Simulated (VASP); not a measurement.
# Zr3TiAu2 (P4mm) in VASP: single point with PBEsol

Aim: the single point of Zr3TiAu2 with PBEsol.

Everything below comes from runs of VASP 6.6.1. Logs are shortened: lines on timing, memory, paths and dates and some standing lists are left out, and cuts for length are marked.

## Step 1: The cell of the first run

Symmetry: P4mm, No. 99, tetragonal system. The conventional cell has a = 3.170 Å, b = 3.170 Å, c = 12.062 Å, α = 90.00°, β = 90.00°, γ = 90.00°. Zr (site symmetry 4mm) has 4 Au at 2.86 Å and 9 Zr at 3.17 to 3.76 Å within 3.8 Å. Zr (site symmetry 4mm) has 5 Au at 3.00 to 3.73 Å and 4 Ti at 3.08 Å and 5 Zr at 3.17 to 3.76 Å within 3.9 Å. Zr (site symmetry 4mm) has 4 Au at 2.97 Å and 8 Zr at 3.17 to 3.45 Å and 1 Ti at 3.56 Å within 3.9 Å. Ti (site symmetry 4mm) has 4 Au at 2.76 Å and 5 Zr at 3.08 to 3.56 Å and 4 Ti at 3.17 Å within 3.6 Å. Within 3.8 Å of Au (site symmetry 4mm) lie 4 Ti at 2.76 Å and 5 Zr at 2.97 to 3.73 Å and 4 Au at 3.17 Å. Au (site symmetry 4mm) has 8 Zr at 2.86 to 3.00 Å and 4 Au at 3.17 Å within 3.8 Å.

## Step 2: Single point, PBEsol (Cu replaced by Au, lengths x 1.005, strained)

INCAR

```
SYSTEM = Zr3TiAu2
PREC = Accurate
ENCUT = 520
EDIFF = 1E-6
ISMEAR = 0
SIGMA = 0.1
LREAL = .False.
LASPH = .True.
NELM = 100
ALGO = Fast
ISIF = 2
LWAVE = .False.
LCHARG = .False.
GGA = PS
NBANDS = 44
```

KPOINTS

```
Automatic mesh
0
Gamma
  12 12 4
  0 0 0
```

POSCAR

```
Zr3TiAu2
1.0
    3.1700876416      0.0000000000      0.0000000000
    0.0000000000      3.1700876416      0.0000000000
    0.0000000000      0.0000000000     12.0623893514
Zr Ti Au
3 1 2
Direct
    0.0000000000      0.0000000000      0.6415915720
    0.0000000000      0.0000000000      0.3295713358
    0.5000000000      0.5000000000      0.8592905196
    0.5000000000      0.5000000000      0.1543111830
    0.0000000000      0.0000000000      0.0206173920
    0.5000000000      0.5000000000      0.4946169975
```

Potentials or basis: VASP PAW PBE potentials, release 64 (Zr_sv, Ti_sv, Au).

The run is started by

```sh
$ cat potpaw_PBE.64/Zr_sv/POTCAR potpaw_PBE.64/Ti_sv/POTCAR potpaw_PBE.64/Au/POTCAR > POTCAR
$ mpirun -np 1 vasp_std > vasp.out
```

OUTCAR:

```text
SYSTEM = Zr3TiAu2
   PREC = Accurate
   ENCUT = 520
   EDIFF = 1E-6
   ISMEAR = 0
   LREAL = .False.
   LASPH = .True.
   NELM = 100
   ISIF = 2
   GGA = PS

 ion  position               nearest neighbor table
   1  0.000  0.000  0.642-   6 2.86   6 2.86   6 2.86   6 2.86   3 3.45   3 3.45   3 3.45   3 3.45
                             2 3.76
   2  0.000  0.000  0.330-   6 3.00   6 3.00   6 3.00   6 3.00   4 3.08   4 3.08   4 3.08   4 3.08
                             5 3.73   1 3.76
   3  0.500  0.500  0.859-   5 2.97   5 2.97   5 2.97   5 2.97   1 3.45   1 3.45   1 3.45   1 3.45

   4  0.500  0.500  0.154-   5 2.76   5 2.76   5 2.76   5 2.76   2 3.08   2 3.08   2 3.08   2 3.08

   5  0.000  0.000  0.021-   4 2.76   4 2.76   4 2.76   4 2.76   3 2.97   3 2.97   3 2.97   3 2.97
                             2 3.73
   6  0.500  0.500  0.495-   1 2.86   1 2.86   1 2.86   1 2.86   2 3.00   2 3.00   2 3.00   2 3.00

  LATTYP: Found a simple tetragonal cell.
 ALAT       =     3.1700876416
 C/A-ratio  =     3.8050649430

  Lattice vectors:

 A1 = (   3.1700876416,   0.0000000000,   0.0000000000)
 A2 = (   0.0000000000,   3.1700876416,   0.0000000000)
 A3 = (   0.0000000000,   0.0000000000,  12.0623893514)

Analysis of symmetry for initial positions (statically):
=====================================================================
 Subroutine PRICEL returns:
 Original cell was already a primitive cell.

 Routine SETGRP: Setting up the symmetry group for a
 simple tetragonal supercell.

 Subroutine GETGRP returns: Found  8 space group operations
 (whereof  8 operations were pure point group operations)
 out of a pool of 16 trial point group operations.

The static configuration has the point symmetry C_4v.

Analysis of symmetry for dynamics (positions and initial velocities):
=====================================================================
 Subroutine PRICEL returns:
 Original cell was already a primitive cell.

 Routine SETGRP: Setting up the symmetry group for a
 simple tetragonal supercell.

 Subroutine GETGRP returns: Found  8 space group operations
 (whereof  8 operations were pure point group operations)
 out of a pool of 16 trial point group operations.

The dynamic configuration has the point symmetry C_4v.

 Subroutine INISYM returns: Found  8 space group operations
 (whereof  8 operations are pure point group operations),
 and found     1 'primitive' translations

----------------------------------------------------------------------------------------

                                     Primitive cell

  volume of cell :     121.2204

  direct lattice vectors                    reciprocal lattice vectors
     3.170087642  0.000000000  0.000000000     0.315448692  0.000000000  0.000000000
     0.000000000  3.170087642  0.000000000     0.000000000  0.315448692  0.000000000
     0.000000000  0.000000000 12.062389351     0.000000000  0.000000000  0.082902315

  length of vectors
     3.170087642  3.170087642 12.062389351     0.315448692  0.315448692  0.082902315

  position of ions in fractional coordinates (direct lattice)
     0.000000000  0.000000000  0.641591572
     0.000000000  0.000000000  0.329571336
     0.500000000  0.500000000  0.859290520
     0.500000000  0.500000000  0.154311183
     0.000000000  0.000000000  0.020617392
     0.500000000  0.500000000  0.494616998

  ion indices of the primitive-cell ions
   primitive index   ion index
                 1           1
                 2           2
                 3           3
                 4           4
                 5           5
                 6           6

----------------------------------------------------------------------------------------

 KPOINTS: Automatic mesh

Automatic generation of k-mesh.
 Grid dimensions read from file:
 generate k-points for:   12   12    4

 Generating k-lattice:

  Cartesian coordinates                     Fractional coordinates (reciprocal lattice)
     0.026287391  0.000000000  0.000000000     0.083333333  0.000000000  0.000000000
     0.000000000  0.026287391  0.000000000     0.000000000  0.083333333  0.000000000
     0.000000000  0.000000000  0.020725579     0.000000000  0.000000000  0.250000000

  Length of vectors
     0.026287391  0.026287391  0.020725579

  Shift w.r.t. Gamma in fractional coordinates (k-lattice)
     0.000000000  0.000000000  0.000000000

 Subroutine IBZKPT returns following result:
 ===========================================

 Found     84 irreducible k-points:

 Following reciprocal coordinates:
            Coordinates               Weight
  0.000000  0.000000  0.000000      1.000000
  0.083333  0.000000  0.000000      4.000000
  0.166667  0.000000  0.000000      4.000000
  0.250000  0.000000  0.000000      4.000000
  0.333333  0.000000  0.000000      4.000000
  0.416667  0.000000  0.000000      4.000000
[... 16 lines left out ...]
  0.333333  0.333333  0.000000      4.000000
  0.416667  0.333333  0.000000      8.000000
 [... further k-points ...]
   k-points           NKPTS =     84   k-points in BZ     NKDIM =     84   number of bands    NBANDS=     44
   number of dos      NEDOS =    301   number of ions     NIONS =      6
   total plane-waves  NPLWV =  51840
   dimension x,y,z NGX =    24 NGY =   24 NGZ =   90
   dimension x,y,z NGXF=    48 NGYF=   48 NGZF=  180
   ions per type =               3   1   2
   NGX,Y,Z   is equivalent  to a cutoff of  12.59, 12.59, 12.40 a.u.
   NGXF,Y,Z  is equivalent  to a cutoff of  25.17, 25.17, 24.81 a.u.
 SYSTEM =  Zr3TiAu2
   PREC   = accura    normal or accurate (medium, high low for compatibility)
   ISTART =      0    job   : 0-new  1-cont  2-samecut
   ICHARG =      2    charge: 1-file 2-atom 10-const
   ISPIN  =      1    spin polarized calculation?
   LNONCOLLINEAR =      F non collinear calculations
   LSORBIT =      F    spin-orbit coupling
   LASPH  =      T    aspherical Exc in radial PAW
   ENCUT  =  520.0 eV  38.22 Ry    6.18 a.u.   5.89  5.89 22.43*2*pi/ulx,y,z
   NELM   =    100;   NELMIN=  2; NELMDL= -5     # of ELM steps
   EDIFF  = 0.1E-05   stopping-criterion for ELM
   LREAL  =      F    real-space projection
   EDIFFG = 0.1E-04   stopping-criterion for IOM
   NSW    =      0    number of steps for IOM
   IBRION =     -1    ionic relax: 0-MD 1-quasi-New 2-CG
   NFREE  =      0    steps in history (QN), initial steepest desc. (CG)
   ISIF   =      2    stress and relaxation
   ISYM   =      2    0-nonsym 1-usesym 2-fastsym
   POTIM  = 0.5000    time-step for ionic-motion
   TEBEG  =    0.0;   TEEND  =   0.0 temperature during run
   PSTRESS=    0.0 pullay stress
   NELECT =      70.0000    total number of electrons
   NUPDOWN=      -1.0000    fix difference up-down
   EMIN   =  10.00;   EMAX   =-10.00  energy-range for DOS
   EFERMI =   0.00;   METHOD = LEGACY
   ISMEAR =     0;   SIGMA  =   0.10  broadening in eV -4-tet -1-fermi 0-gaus
   EFERMI_NEDOS =   21; number of points for ismear=-14 and -15
   IALGO  =     68    algorithm
   IMIX   =      4    mixing-type and parameters
     AMIX     =   0.40;   BMIX     =  1.00
     AMIX_MAG =   1.60;   BMIX_MAG =  1.00
  volume/ion in A,a.u.               =      20.20       136.34
  Fermi-wavevector in a.u.,A,eV,Ry     =   1.363271  2.576209 25.286536  1.858508
  Thomas-Fermi vector in A             =   2.489688
   LORBIT       =      0    0 simple, 1 ext, 2 COOP (PROOUT), +10 PAW based schemes
   GGA     = PS    functional components
   LHFCALC =     F    Hartree Fock is set to
   AEXX    =    0.0000 exact exchange contribution
   IVDW    =     0    specifies the selected vdW correction
   LEPSILON=     F    determine dielectric tensor
   LRPA    =     F    only Hartree local field effects (RPA)
 non-spin polarized calculation
 RMM-DIIS sequential band-by-band and
 Gauss-broadening in eV      SIGMA  =   0.10
  energy-cutoff  :      520.00
  volume of cell :      121.22
 maximum number of plane-waves:      3300
 NGX is ok and might be reduce to    24
   NGX = 11   NGY = 11   NGZ = 45

 number of electron      70.0000002 magnetization

 Free energy of the ion-electron system (eV)
  ---------------------------------------------------
  ext. energy  EPLUGINS =         0.00000000
  ---------------------------------------------------
  free energy    TOTEN  =       -45.46064759 eV

  energy without entropy =      -45.43478777  energy(sigma->0) =      -45.44771768

 E-fermi :   9.0110     XC(G=0): -11.7408

 val. band max:        9.0058013429   @ k =   0.3333   0.2500   0.5000
 cond. band min:       9.0222411033   @ k =   0.3333   0.0833   0.0000
 fundamental gap:      0.0164397605
 Fermi energy:         9.0109784363

 k-point     1 :       0.0000    0.0000    0.0000
  band No.  band energies     occupation
      1     -47.9281      2.00000
      2     -39.7895      2.00000
      3     -39.7519      2.00000
      4     -39.6766      2.00000
      5     -24.2650      2.00000
      6     -24.1859      2.00000
[... 36 lines left out ...]
     43      11.6686      0.00000
     44      11.7649      0.00000

 k-point     2 :       0.0833    0.0000    0.0000
  band No.  band energies     occupation
      1     -47.9271      2.00000
      2     -39.7854      2.00000
      3     -39.7489      2.00000
      4     -39.6730      2.00000
      5     -24.2638      2.00000
      6     -24.1968      2.00000
[... 36 lines left out ...]
     43      11.2122      0.00000
     44      11.8338      0.00000

 k-point     3 :       0.1667    0.0000    0.0000
  band No.  band energies     occupation
      1     -47.9245      2.00000
      2     -39.7740      2.00000
      3     -39.7407      2.00000
      4     -39.6632      2.00000
      5     -24.2605      2.00000
      6     -24.2263      2.00000
[... 36 lines left out ...]
     43      11.2900      0.00000
     44      11.8378      0.00000

 k-point     4 :       0.2500    0.0000    0.0000
  band No.  band energies     occupation
      1     -47.9208      2.00000
      2     -39.7581      2.00000
      3     -39.7297      2.00000
      4     -39.6498      2.00000
      5     -24.2666      2.00000
      6     -24.2559      2.00000
[... 882 lines left out ...]
     43      11.4271      0.00000
     44      11.9271      0.00000

 k-point    23 :       0.3333    0.3333    0.0000
  band No.  band energies     occupation
      1     -47.9066      2.00000
      2     -39.6993      2.00000
      3     -39.6827      2.00000
      4     -39.5966      2.00000
      5     -24.2940      2.00000
      6     -24.2916      2.00000
[... 36 lines left out ...]
     43      11.7422      0.00000
     44      12.0229      0.00000

 k-point    24 :       0.4167    0.3333    0.0000
  band No.  band energies     occupation
      1     -47.9040      2.00000
      2     -39.6887      2.00000
      3     -39.6739      2.00000
      4     -39.5869      2.00000
      5     -24.3211      2.00000
      6     -24.2895      2.00000
[... 36 lines left out ...]
     43      11.9566      0.00000
     44      12.1079      0.00000

 [... further k-points ...]
[... 5 lines left out ...]
  --------------------------------------------------------------------------------------
  -------------------------------------------------------------------------------------
  Total       -1.8342594     -1.8342594     -4.0023474      0.0000000      0.0000000      0.0000000
  in kB      -24.2435070    -24.2435070    -52.8992456      0.0000000      0.0000000      0.0000000
  external PRESSURE =     -33.7954199 kB  Pullay stress =       0.0000000 kB

 VOLUME and BASIS-vectors are now :
 -----------------------------------------------------------------------------
  energy-cutoff  :      520.00
  volume of cell :      121.22
      direct lattice vectors                 reciprocal lattice vectors
     3.170087642  0.000000000  0.000000000     0.315448692  0.000000000  0.000000000
     0.000000000  3.170087642  0.000000000     0.000000000  0.315448692  0.000000000
     0.000000000  0.000000000 12.062389351     0.000000000  0.000000000  0.082902315

 POSITION                                       TOTAL-FORCE (eV/Angst)
 -----------------------------------------------------------------------------------
      0.00000      0.00000      7.73913        -0.000000     -0.000000      1.744338
      0.00000      0.00000      3.97542         0.000000     -0.000000     -0.960465
      1.58504      1.58504     10.36510        -0.000000      0.000000     -1.454081
      1.58504      1.58504      1.86136        -0.000000      0.000000      0.760181
      0.00000      0.00000      0.24870        -0.000000     -0.000000      0.377095
      1.58504      1.58504      5.96626        -0.000000     -0.000000     -0.467068
 -----------------------------------------------------------------------------------
    total drift:                               -0.000000      0.000000     -0.000882

  FREE ENERGIE OF THE ION-ELECTRON SYSTEM (eV)
  ---------------------------------------------------
  free  energy   TOTEN  =       -45.4606475930 eV

  energy  without entropy=      -45.4347877701  energy(sigma->0) =      -45.44771768
```

Run time: 16 min. Hardware: 1 thread of Intel Xeon 6975P-C (Granite Rapids), shared host; peak memory 0.51 GiB.

Results:

| Quantity | Value |
| --- | --- |
| Free energy | -45.4606 eV |
| Pressure | -3.4 GPa |
| Largest force | 1.744 eV/Å |
| Band gap on the k mesh | zero (bands 35 and 36 overlap by 1.12 eV) |

Forces in eV/Å, atoms in the order of the input:
```
Zr   0.000  0.000  1.744
Zr   0.000  0.000 -0.960
Zr   0.000  0.000 -1.454
Ti   0.000  0.000  0.760
Au   0.000  0.000  0.377
Au   0.000  0.000 -0.467
```

Caveat: the cell differs from its parent crystal (Cu replaced by Au, lengths x 1.005, strained); the cell stands under tension; the PAW data sets were made with another functional, which shifts forces and pressure a little; spin-orbit coupling is left out, which moves the levels of the heavy elements.
